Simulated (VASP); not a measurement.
# Li15Pt8 (a cell with a defect) in VASP: a series of runs, part 2 of 3

VASP 6.6.1. The steps go on from the part before.

**3. Single point, PBE**

File INCAR:

```
ALGO = Fast
EDIFF = 1E-6
ENCUT = 520
GGA = PE
ISIF = 2
ISMEAR = 0
LASPH = T
LCHARG = T
LELF = T
LREAL = Auto
LVHAR = T
LWAVE = F
NBANDS = 80
NELM = 100
PREC = Accurate
SIGMA = 0.1
```

File KPOINTS:

```
k-points
0
Gamma
  2 2 3
```

File POSCAR:

```
Li15Pt8
1.0
    8.3959460000      0.0000005800      0.0000000000
   -4.1979735000      7.2711097100      0.0000000000
    0.0000000000      0.0000000000      5.3074380000
Li Pt
15 8
Direct
    0.3185517683      0.1917469095      0.2497724891
    0.1710391129      0.3352808578      0.7498269410
    0.3344756189      0.1642714597      0.7497576043
    0.1741621028      0.8368448754      0.2498651892
    0.3185581565      0.6263388942      0.2498535075
    0.1669822653      0.8332523019      0.7498714069
    0.3344729372      0.6697249801      0.7498531306
    0.6804768505      0.3073201608      0.2498925093
    0.9994844253      0.2495064017      0.2498303325
    0.6645878052      0.3347808947      0.7499009880
    0.8280156889      0.1637690211      0.7498211001
    0.6804831205      0.8726892948      0.2498135635
    0.8249051510      0.6622154958      0.2498026355
    0.6645847352      0.8293283770      0.7498084763
    0.8320744075      0.6657985796      0.7497941568
   -0.0004748486     -0.0102384646     -0.0016437309
   -0.0004723069     -0.0102405276      0.5012682202
   -0.0004749031      0.5092918616     -0.0016056711
   -0.0004723934      0.5092902113      0.5013055263
    0.4912617058     -0.0046008500      0.0001609063
    0.4912640004     -0.0046146030      0.4995287745
    0.5077987644      0.5036677827      0.0001341514
    0.5078014163      0.5036540297      0.4995039038
```

Potentials or basis: VASP PAW PBE potentials, release 64 (Li_sv, Pt).

Command:

```
$ cat potpaw_PBE.64/Li_sv/POTCAR potpaw_PBE.64/Pt/POTCAR > POTCAR
$ mpirun -np 1 vasp_std > vasp.out
```

OUTCAR:

```text
EDIFF = 1E-6
   ENCUT = 520
   GGA = PE
   ISIF = 2
   ISMEAR = 0
   LASPH = T
   LREAL = Auto
   NELM = 100
   PREC = Accurate

 ion  position               nearest neighbor table
   1  0.319  0.192  0.250-   4 2.60  22 2.64  23 2.64  16 2.70  17 2.70  20 2.99  21 2.99
   2  0.171  0.335  0.750-   7 2.43   3 2.43  11 2.49  22 2.79  23 2.79  19 2.84  16 2.84  17 2.84
                            18 2.84
   3  0.334  0.164  0.750-  10 2.40   6 2.41   2 2.43  21 2.72  20 2.72  17 2.77  16 2.77  23 2.80
                            22 2.80
   4  0.174  0.837  0.250-  13 2.54   5 2.60   1 2.60  21 2.66  20 2.66  17 2.73  19 2.73  18 2.73
                            16 2.73
   5  0.319  0.626  0.250-   4 2.60  23 2.64  22 2.64  19 2.70  18 2.70  21 2.99  20 2.99
   6  0.167  0.833  0.750-   7 2.41   3 2.41  15 2.44  16 2.70  18 2.70  19 2.70  17 2.70  20 2.71
                            21 2.71
   7  0.334  0.670  0.750-  14 2.40   6 2.41   2 2.43  21 2.72  20 2.72  19 2.77  18 2.77  22 2.80
                            23 2.80
   8  0.680  0.307  0.250-  13 2.60  21 2.64  20 2.64  19 2.70  18 2.70  23 2.99  22 2.99
   9  0.999  0.250  0.250-  18 2.56  17 2.56  19 2.56  16 2.56
  10  0.665  0.335  0.750-   3 2.40  15 2.41  11 2.43  22 2.72  23 2.72  18 2.77  19 2.77  20 2.80
                            21 2.80
  11  0.828  0.164  0.750-  10 2.43  14 2.43   2 2.49  21 2.79  20 2.79  19 2.84  16 2.84  17 2.84
                            18 2.84
  12  0.680  0.873  0.250-  13 2.60  20 2.64  21 2.64  16 2.70  17 2.70  22 2.99  23 2.99
  13  0.825  0.662  0.250-   4 2.54   8 2.60  12 2.60  22 2.66  23 2.66  18 2.73  16 2.73  17 2.73
                            19 2.73
  14  0.665  0.829  0.750-   7 2.40  15 2.41  11 2.43  22 2.72  23 2.72  17 2.77  16 2.77  21 2.80
                            20 2.80
  15  0.832  0.666  0.750-  10 2.41  14 2.41   6 2.44  19 2.70  17 2.70  16 2.70  18 2.70  23 2.71
                            22 2.71
  16  1.000  0.990  0.998-   9 2.56  17 2.64  17 2.67   1 2.70  12 2.70   6 2.70  15 2.70  13 2.73
                             4 2.73  14 2.77   3 2.77  11 2.84   2 2.84
  17  1.000  0.990  0.501-   9 2.56  16 2.64  16 2.67  12 2.70   1 2.70  15 2.70   6 2.70   4 2.73
                            13 2.73   3 2.77  14 2.77  11 2.84   2 2.84
  18  1.000  0.509  0.998-   9 2.56  19 2.64  19 2.67   5 2.70   8 2.70   6 2.70  15 2.70  13 2.73
                             4 2.73  10 2.77   7 2.77   2 2.84  11 2.84
  19  1.000  0.509  0.501-   9 2.56  18 2.64  18 2.67   5 2.70   8 2.70  15 2.70   6 2.70   4 2.73
                            13 2.73   7 2.77  10 2.77  11 2.84   2 2.84
[... 208 lines left out ...]
   NGX = 31   NGY = 31   NGZ = 19

 number of electron     124.9999956 magnetization

 Free energy of the ion-electron system (eV)
  ---------------------------------------------------
  ext. energy  EPLUGINS =         0.00000000
  ---------------------------------------------------
  free energy    TOTEN  =       -90.31516852 eV

  energy without entropy =      -90.29739820  energy(sigma->0) =      -90.30628336

 E-fermi :   4.6928     XC(G=0): -10.0676

 val. band max:        4.4685288506   @ k =   0.0000   0.0000   0.0000
 cond. band min:       4.7491276759   @ k =   0.0000   0.0000   0.3333
 fundamental gap:      0.2805988253
 Fermi energy:         4.6928463712

 k-point     1 :       0.0000    0.0000    0.0000
  band No.  band energies     occupation
      1     -40.9902      2.00000
      2     -40.9641      2.00000
      3     -40.8750      2.00000
      4     -40.8740      2.00000
      5     -40.8387      2.00000
      6     -40.8379      2.00000
[... 605 lines left out ...]
     73       8.1082      0.00000
     74       8.1624      0.00000
 [bands above 74 left out]

------------------------ aborting loop because EDIFF is reached ----------------------------------------

  FORCE on cell =-STRESS in cart. coord.  units (eV):
  Direction    XX          YY          ZZ          XY          YZ          ZX
  --------------------------------------------------------------------------------------
  -------------------------------------------------------------------------------------
  Total       -0.8391149     -0.9785871      5.0249945      0.1266035     -0.0017548     -0.0003793
  in kB       -4.1493182     -4.8389908     24.8479689      0.6260387     -0.0086770     -0.0018756
  external PRESSURE =       5.2865533 kB  Pullay stress =       0.0000000 kB

 VOLUME and BASIS-vectors are now :
 -----------------------------------------------------------------------------
  energy-cutoff  :      520.00
  volume of cell :      324.01
      direct lattice vectors                 reciprocal lattice vectors
     8.395946000  0.000000580  0.000000000     0.119105097  0.068765300  0.000000000
    -4.197973500  7.271109710  0.000000000    -0.000000010  0.137530583  0.000000000
     0.000000000  0.000000000  5.307438000     0.000000000  0.000000000  0.188414825

 POSITION                                       TOTAL-FORCE (eV/Angst)
 -----------------------------------------------------------------------------------
      1.86960      1.39421      1.32565         0.000000     -0.002272     -0.000377
      0.02853      2.43786      3.97966         0.001713      0.002630     -0.000680
      2.11863      1.19444      3.97929         0.002698     -0.001577      0.000454
     -2.05080      6.08479      1.32614        -0.002323     -0.001371     -0.000414
      0.04524      4.55418      1.32608        -0.001976      0.001509     -0.000298
     -2.09600      6.05867      3.97990         0.003367      0.001794     -0.000010
[... 15 lines left out ...]
      2.14907      3.66222      0.00071        -0.000532     -0.000789     -0.001139
      2.14915      3.66212      2.65109         0.000660     -0.000432      0.001830
 -----------------------------------------------------------------------------------
    total drift:                               -0.000466     -0.006940     -0.001090

  FREE ENERGIE OF THE ION-ELECTRON SYSTEM (eV)
  ---------------------------------------------------
  free  energy   TOTEN  =       -90.3151685240 eV

  energy  without entropy=      -90.2973981986  energy(sigma->0) =      -90.30628336
```

OSZICAR:

```text
N       E                     dE             d eps       ncg     rms          rms(c)
DAV:   1     0.976380595937E+03    0.97638E+03   -0.53305E+04  1280   0.166E+03
DAV:   2     0.371623233297E+02   -0.93922E+03   -0.87727E+03  1336   0.418E+02
DAV:   3    -0.703800424355E+02   -0.10754E+03   -0.10189E+03  1800   0.103E+02
[... 27 lines left out ...]
RMM:  31    -0.903151650115E+02   -0.14193E-05   -0.16806E-05  1230   0.127E-02    0.133E-03
RMM:  32    -0.903151660398E+02   -0.10283E-05   -0.12691E-05  1177   0.124E-02    0.135E-03
RMM:  33    -0.903151670047E+02   -0.96488E-06   -0.12053E-05  1216   0.121E-02    0.143E-03
RMM:  34    -0.903151678475E+02   -0.84278E-06   -0.10763E-05  1273   0.119E-02    0.146E-03
RMM:  35    -0.903151685240E+02   -0.67657E-06   -0.89058E-06  1178   0.115E-02
   1 F= -.90315169E+02 E0= -.90306283E+02  d E =-.177703E-01
```

stdout:

```text
POSCAR found type information on POSCAR LiPt
 POSCAR found :  2 types and      23 ions
 scaLAPACK will be used
 LDA part: xc-table for (Slater+PW92), standard interpolation
 POSCAR, INCAR and KPOINTS ok, starting setup
 FFT: planning ... GRIDC
 FFT: planning ... GRID_SOFT
 FFT: planning ... GRID
 WAVECAR not read
 entering main loop
```

Run time: 15 min. Hardware: 1 thread of Intel Xeon Platinum 8488C (Sapphire Rapids), shared host; peak memory 0.46 GiB.

Results:

```
Free energy            : -90.3152 eV
Largest force          : 0.004 eV/Å
Band gap on the k mesh : none (metal or under the smearing width)
```

Forces on the atoms (eV/Å):
```
Li   0.000 -0.002  0.000
Li   0.002  0.003 -0.001
Li   0.003 -0.002  0.000
Li  -0.002 -0.001  0.000
Li  -0.002  0.002  0.000
Li   0.003  0.002  0.000
Li  -0.001  0.002  0.000
Li   0.000  0.003  0.000
Li  -0.001 -0.002  0.000
Li  -0.002  0.002  0.000
Li   0.001  0.003  0.001
Li   0.002 -0.002  0.001
Li  -0.002  0.001  0.000
Li   0.001 -0.003 -0.001
Li  -0.001  0.000  0.001
Pt  -0.001  0.001 -0.002
Pt  -0.001  0.002  0.001
Pt   0.001 -0.001 -0.002
Pt   0.002 -0.002  0.000
Pt  -0.002 -0.001 -0.001
Pt  -0.002 -0.001  0.002
Pt  -0.001 -0.001 -0.001
Pt   0.001  0.000  0.002
```

Caveat: the k mesh is coarse (spacing up to 0.43 Å⁻¹), so the values aren't converged; the cutoff is under 1.25 times the usual one of these potentials, so pressure, stress and relaxed cells hold a basis-set (Pulay) error. The run has no spin-orbit coupling, so splittings on Pt are missing.

**4. Single point, PBE**

File INCAR:

```
ALGO = Fast ; EDIFF = 1E-6
ENCUT = 520 ; GGA = PE
ISIF = 2 ; ISMEAR = 0
LASPH = True ; LCHARG = True
LELF = True ; LREAL = Auto
LVHAR = True ; LWAVE = False
NBANDS = 80 ; NELM = 100
PREC = Accurate ; SIGMA = 0.1
```

KPOINTS is that of step 3.

File POSCAR:

```
Li15Pt8
1.0
    8.3959460000      0.0000005800      0.0000000000
   -4.1979735000      7.2711097100      0.0000000000
    0.0000000000      0.0000000000      5.3074380000
Li Pt
15 8
Direct
    0.3270352625      0.1888957621      0.2497414007
    0.1724369281      0.3359938163      0.7498158245
    0.3340514058      0.1649725907      0.7497366903
    0.1717498336      0.8356504224      0.2498410721
    0.3270408076      0.6376941066      0.2498391879
    0.1669440533      0.8332463881      0.7498563337
    0.3340469775      0.6686255606      0.7498535075
    0.6875298972      0.3029568648      0.2498680154
    1.0296501638      0.2646053325      0.2498056501
    0.6638179927      0.3347572396      0.7498955240
    0.8292433952      0.1643971232      0.7498199696
    0.6875424806      0.8841469676      0.2497766342
    0.8217318493      0.6606457219      0.2497822867
    0.6638135747      0.8286071666      0.7497839824
    0.8320630449      0.6658058688      0.7497841708
    0.0010740816     -0.0100389079     -0.0017984195
    0.0010736775     -0.0100413834      0.5013791965
    0.0010706050      0.5106689553     -0.0017530115
    0.0010735997      0.5106656546      0.5014240392
    0.4887782133     -0.0058281728     -0.0000862940
    0.4887824639     -0.0058420633      0.4997350888
    0.5066869606      0.5031252246      0.0004765011
    0.5066903074      0.5031076207      0.4991238711
```

Command:

```
$ cat potpaw_PBE.64/Li_sv/POTCAR potpaw_PBE.64/Pt/POTCAR > POTCAR
$ mpirun -np 1 vasp_std > vasp.out
```

Run time: 15 min. Hardware: 1 thread of Intel Xeon Platinum 8488C (Sapphire Rapids), shared host; peak memory 0.46 GiB.

The run converged. Its results:

```yaml
Free_energy: -90.3164 eV
Largest_force: 0.053 eV/Å
Band_gap_on_the_k_mesh: none (metal or under the smearing width)
```

Forces on the atoms (eV/Å):
```
Li  -0.014 -0.018 -0.001
Li  -0.009 -0.005 -0.001
Li  -0.011 -0.009 -0.001
Li  -0.022 -0.011  0.001
Li  -0.023 -0.003  0.000
Li  -0.004 -0.003 -0.001
Li  -0.013 -0.006  0.000
Li   0.021  0.011  0.000
Li   0.009  0.006 -0.001
Li   0.001  0.011  0.000
Li   0.007  0.005 -0.001
Li   0.021  0.010  0.001
Li   0.020  0.012  0.001
Li   0.012 -0.006  0.000
Li   0.001  0.002  0.000
Pt  -0.020  0.036  0.032
Pt  -0.020  0.037 -0.031
Pt   0.022 -0.036  0.031
Pt   0.022 -0.035 -0.033
Pt   0.025  0.016 -0.019
Pt   0.025  0.016  0.021
Pt  -0.026 -0.016 -0.016
Pt  -0.026 -0.016  0.016
```

Levels at points of the mesh, in eV from the Fermi level:
```csv
k point,band 60,band 61,band 62,band 63,band 64,band 65
"(0.00, 0.00, 0.00)",-0.25,-0.23,-0.23,0.92,1.04,1.06
"(0.50, 0.00, 0.00)",-0.24,-0.23,0.75,0.79,1.13,1.19
"(0.00, 0.50, 0.00)",-0.25,-0.23,0.74,0.76,1.03,1.20
"(0.50, 0.50, 0.00)",-0.25,-0.23,0.74,0.76,1.03,1.20
```

Caveat: the k mesh is coarse (spacing up to 0.43 Å⁻¹), so the values aren't converged; the cutoff is under 1.25 times the usual one of these potentials, so pressure, stress and relaxed cells hold a basis-set (Pulay) error. The run has no spin-orbit coupling, so splittings on Pt are missing.

(Part 2 of 3 ends here.)
